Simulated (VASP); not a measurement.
# NbRh in VASP: single point with PBE

Aim: the single point of NbRh with PBE.

Everything below comes from runs of VASP 6.6.1. Logs are shortened: lines on timing, memory, paths and dates and some standing lists are left out, and cuts for length are marked.

### 1 The cell of the first run

The cell holds a slab with vacuum, 6 atoms: a = 2.863 Å, b = 2.863 Å, c = 24.684 Å, α = 90.00°, β = 90.00°, γ = 90.00°.

### 2 Single point, PBE

The input, INCAR:

```
SYSTEM = NbRh
PREC = Accurate ; ENCUT = 520
EDIFF = 1E-6 ; ISMEAR = 0
SIGMA = 0.1 ; LREAL = .FALSE.
LASPH = .TRUE. ; NELM = 100
ALGO = Fast ; ISIF = 2
LWAVE = .FALSE. ; LCHARG = .TRUE.
LDIPOL = .TRUE. ; IDIPOL = 3
DIPOL = 0.5 0.5 0.500 ; GGA = PE
LELF = .TRUE. ; LVHAR = .TRUE.
LVACPOTAV = .TRUE. ; NBANDS = 51
```

The input, KPOINTS:

```
Automatic mesh
0
G
  12 12 1
  0 0 0
```

The input, POSCAR:

```
NbRh
1.0
    2.8630154168      0.0000000000      0.0000000000
    0.0000000000      2.8630154168      0.0000000000
    0.0000000000      0.0000000000     24.6839668356
Rh Nb
3 3
Direct
    0.5000000000      0.5000000000      0.3091817007
    0.5000000000      0.5000000000      0.4604635118
    0.5000000000      0.5000000000      0.6168582842
    0.0000000000      0.0000000000      0.3812988351
    0.0000000000      0.0000000000      0.5385864880
    0.0000000000      0.0000000000      0.6936111802
```

Potentials or basis: VASP PAW PBE potentials, release 64 (Rh_pv, Nb_sv).

Started as:

```bash
cat potpaw_PBE.64/Rh_pv/POTCAR potpaw_PBE.64/Nb_sv/POTCAR > POTCAR
mpirun -np 1 vasp_std > vasp.out
```

OUTCAR:

```text
SYSTEM = NbRh
   PREC = Accurate
   ENCUT = 520
   EDIFF = 1E-6
   ISMEAR = 0
   LREAL = .FALSE.
   LASPH = .TRUE.
   NELM = 100
   ISIF = 2
   GGA = PE

 ion  position               nearest neighbor table
   1  0.500  0.500  0.309-   4 2.70   4 2.70   4 2.70   4 2.70
   2  0.500  0.500  0.460-   5 2.80   5 2.80   5 2.80   5 2.80   4 2.81   4 2.81   4 2.81   4 2.81

   3  0.500  0.500  0.617-   6 2.77   6 2.77   6 2.77   6 2.77   5 2.80   5 2.80   5 2.80   5 2.80

   4  0.000  0.000  0.381-   1 2.70   1 2.70   1 2.70   1 2.70   2 2.81   2 2.81   2 2.81   2 2.81

   5  0.000  0.000  0.539-   2 2.80   2 2.80   2 2.80   2 2.80   3 2.80   3 2.80   3 2.80   3 2.80

   6  0.000  0.000  0.694-   3 2.77   3 2.77   3 2.77   3 2.77

  LATTYP: Found a simple tetragonal cell.
 ALAT       =     2.8630154168
 C/A-ratio  =     8.6216674527

  Lattice vectors:

 A1 = (   2.8630154168,   0.0000000000,   0.0000000000)
 A2 = (   0.0000000000,   2.8630154168,   0.0000000000)
 A3 = (   0.0000000000,   0.0000000000,  24.6839668356)

Analysis of symmetry for initial positions (statically):
=====================================================================
 Subroutine PRICEL returns:
 Original cell was already a primitive cell.

 Routine SETGRP: Setting up the symmetry group for a
 simple tetragonal supercell.

 Subroutine GETGRP returns: Found  8 space group operations
 (whereof  8 operations were pure point group operations)
 out of a pool of 16 trial point group operations.

The static configuration has the point symmetry C_4v.

Analysis of symmetry for dynamics (positions and initial velocities):
=====================================================================
 Subroutine PRICEL returns:
 Original cell was already a primitive cell.

 Routine SETGRP: Setting up the symmetry group for a
 simple tetragonal supercell.

 Subroutine GETGRP returns: Found  8 space group operations
 (whereof  8 operations were pure point group operations)
 out of a pool of 16 trial point group operations.

The dynamic configuration has the point symmetry C_4v.

 Subroutine INISYM returns: Found  8 space group operations
 (whereof  8 operations are pure point group operations),
 and found     1 'primitive' translations

[... 102 lines left out ...]
   EDIFF  = 0.1E-05   stopping-criterion for ELM
   LREAL  =      F    real-space projection
   EDIFFG = 0.1E-04   stopping-criterion for IOM
   NSW    =      0    number of steps for IOM
   IBRION =     -1    ionic relax: 0-MD 1-quasi-New 2-CG
   NFREE  =      0    steps in history (QN), initial steepest desc. (CG)
   ISIF   =      2    stress and relaxation
   ISYM   =      2    0-nonsym 1-usesym 2-fastsym
   POTIM  = 0.5000    time-step for ionic-motion
   TEBEG  =    0.0;   TEEND  =   0.0 temperature during run
   PSTRESS=    0.0 pullay stress
   NELECT =      84.0000    total number of electrons
   NUPDOWN=      -1.0000    fix difference up-down
   EMIN   =  10.00;   EMAX   =-10.00  energy-range for DOS
   EFERMI =   0.00;   METHOD = LEGACY
   ISMEAR =     0;   SIGMA  =   0.10  broadening in eV -4-tet -1-fermi 0-gaus
   EFERMI_NEDOS =   21; number of points for ismear=-14 and -15
   IALGO  =     68    algorithm
   IMIX   =      4    mixing-type and parameters
     AMIX     =   0.40;   BMIX     =  1.00
     AMIX_MAG =   1.60;   BMIX_MAG =  1.00
  volume/ion in A,a.u.               =      33.72       227.57
  Fermi-wavevector in a.u.,A,eV,Ry     =   1.221276  2.307877 20.293294  1.491515
  Thomas-Fermi vector in A             =   2.356464
   LORBIT       =      0    0 simple, 1 ext, 2 COOP (PROOUT), +10 PAW based schemes
   GGA     = PE    functional components
   LHFCALC =     F    Hartree Fock is set to
   AEXX    =    0.0000 exact exchange contribution
   IVDW    =     0    specifies the selected vdW correction
   LEPSILON=     F    determine dielectric tensor
   LRPA    =     F    only Hartree local field effects (RPA)
 non-spin polarized calculation
 RMM-DIIS sequential band-by-band and
 Gauss-broadening in eV      SIGMA  =   0.10
  energy-cutoff  :      520.00
  volume of cell :      202.33
 maximum number of plane-waves:      5491
 NGX is ok and might be reduce to    24
   NGX = 11   NGY = 11   NGZ = 91

 dipolmoment           0.000000      0.000000     -0.014053 electrons x Angstroem

 number of electron      84.0000003 magnetization

 dipolmoment           0.000000      0.000000      0.008175 electrons x Angstroem

 Free energy of the ion-electron system (eV)
  ---------------------------------------------------
  ext. energy  EPLUGINS =         0.00000000
  ---------------------------------------------------
  free energy    TOTEN  =       -52.33740955 eV

  energy without entropy =      -52.29899850  energy(sigma->0) =      -52.31820402

 E-fermi :   3.1782     XC(G=0):  -7.0230

 val. band max:        3.1763563891   @ k =   0.4167   0.3333   0.0000
 cond. band min:       3.1811789014   @ k =   0.0833   0.0000   0.0000
 fundamental gap:      0.0048225123
 Fermi energy:         3.1781892136

 k-point     1 :       0.0000    0.0000    0.0000
  band No.  band energies     occupation
      1     -51.8624      2.00000
      2     -51.8097      2.00000
      3     -51.8016      2.00000
      4     -43.4166      2.00000
      5     -43.1918      2.00000
      6     -43.1822      2.00000
[... 1285 lines left out ...]
     50       6.7253      0.00000
     51       6.9869      0.00000

 [... further k-points ...]
[... 5 lines left out ...]
  --------------------------------------------------------------------------------------
  -------------------------------------------------------------------------------------
  Total       -2.5180607     -2.5180607     -0.1582394      0.0000000      0.0000000      0.0000000
  in kB      -19.9395085    -19.9395085     -1.2530341      0.0000000      0.0000000      0.0000000
  external PRESSURE =     -13.7106837 kB  Pullay stress =       0.0000000 kB

 VOLUME and BASIS-vectors are now :
 -----------------------------------------------------------------------------
  energy-cutoff  :      520.00
  volume of cell :      202.33
      direct lattice vectors                 reciprocal lattice vectors
     2.863015417  0.000000000  0.000000000     0.349282087  0.000000000  0.000000000
     0.000000000  2.863015417  0.000000000     0.000000000  0.349282087  0.000000000
     0.000000000  0.000000000 24.683966836     0.000000000  0.000000000  0.040512127

 POSITION                                       TOTAL-FORCE (eV/Angst)
 -----------------------------------------------------------------------------------
      1.43151      1.43151      7.63183         0.000000     -0.000000      0.014954
      1.43151      1.43151     11.36607         0.000000      0.000000     -0.000573
      1.43151      1.43151     15.22651         0.000000     -0.000000     -0.001541
      0.00000      0.00000      9.41197        -0.000000     -0.000000      0.003824
      0.00000      0.00000     13.29445         0.000000     -0.000000     -0.010773
      0.00000      0.00000     17.12108         0.000000     -0.000000     -0.005891
 -----------------------------------------------------------------------------------
    total drift:                                0.000000     -0.000000     -0.004797

  FREE ENERGIE OF THE ION-ELECTRON SYSTEM (eV)
  ---------------------------------------------------
  free  energy   TOTEN  =       -52.3374095496 eV

  energy  without entropy=      -52.2989984954  energy(sigma->0) =      -52.31820402

 vacuum level on the upper side and lower side of the slab         7.771         7.592
```

Run time: 5.8 min. Hardware: 1 thread of Intel Xeon 6975P-C (Granite Rapids), shared host; peak memory 0.46 GiB.

What came out:

* Free energy: -52.3374 eV
* Largest force: 0.015 eV/Å
* Band gap on the k mesh: zero (bands 42 and 43 overlap by 1.50 eV)

Forces in eV/Å, atoms in the order of the input:
```
Rh   0.000  0.000  0.015
Rh   0.000  0.000 -0.001
Rh   0.000  0.000 -0.002
Nb   0.000  0.000  0.004
Nb   0.000  0.000 -0.011
Nb   0.000  0.000 -0.006
```
